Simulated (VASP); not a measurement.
All values below come from PBEsol GGA, VASP's PBE PAW potentials (set 64) (plane waves; VASP). For the first row: Run with 520 eV cut-off, 15×15×15 Γ-centred mesh, first-order Methfessel-Paxton smearing of 0.10 eV, potentials Li_sv.

```json
[
 {"system": "Li (bcc)", "energy (eV/atom)": "-1.9645"},
 {"system": "Li atom", "energy (eV/atom)": "-0.2889"}
]
```

Atoms are spin-polarised in a large box without symmetry, with the spin fixed by Hund's rule; no zero-point energy is added.

The cohesive energy of Li is the energy of the free atom less that of the crystal per atom: -0.2889 − (-1.9645) = 1.676 eV/atom. Measured: 1.668 eV/atom at 0 K (as given by Gábor I. Csonka et al., Physical Review B (2009), arXiv:0903.4037; from 0 K enthalpies of formation; zero-point vibration energy (9/8 kB θD) added).

The compound is Li in the bcc structure.
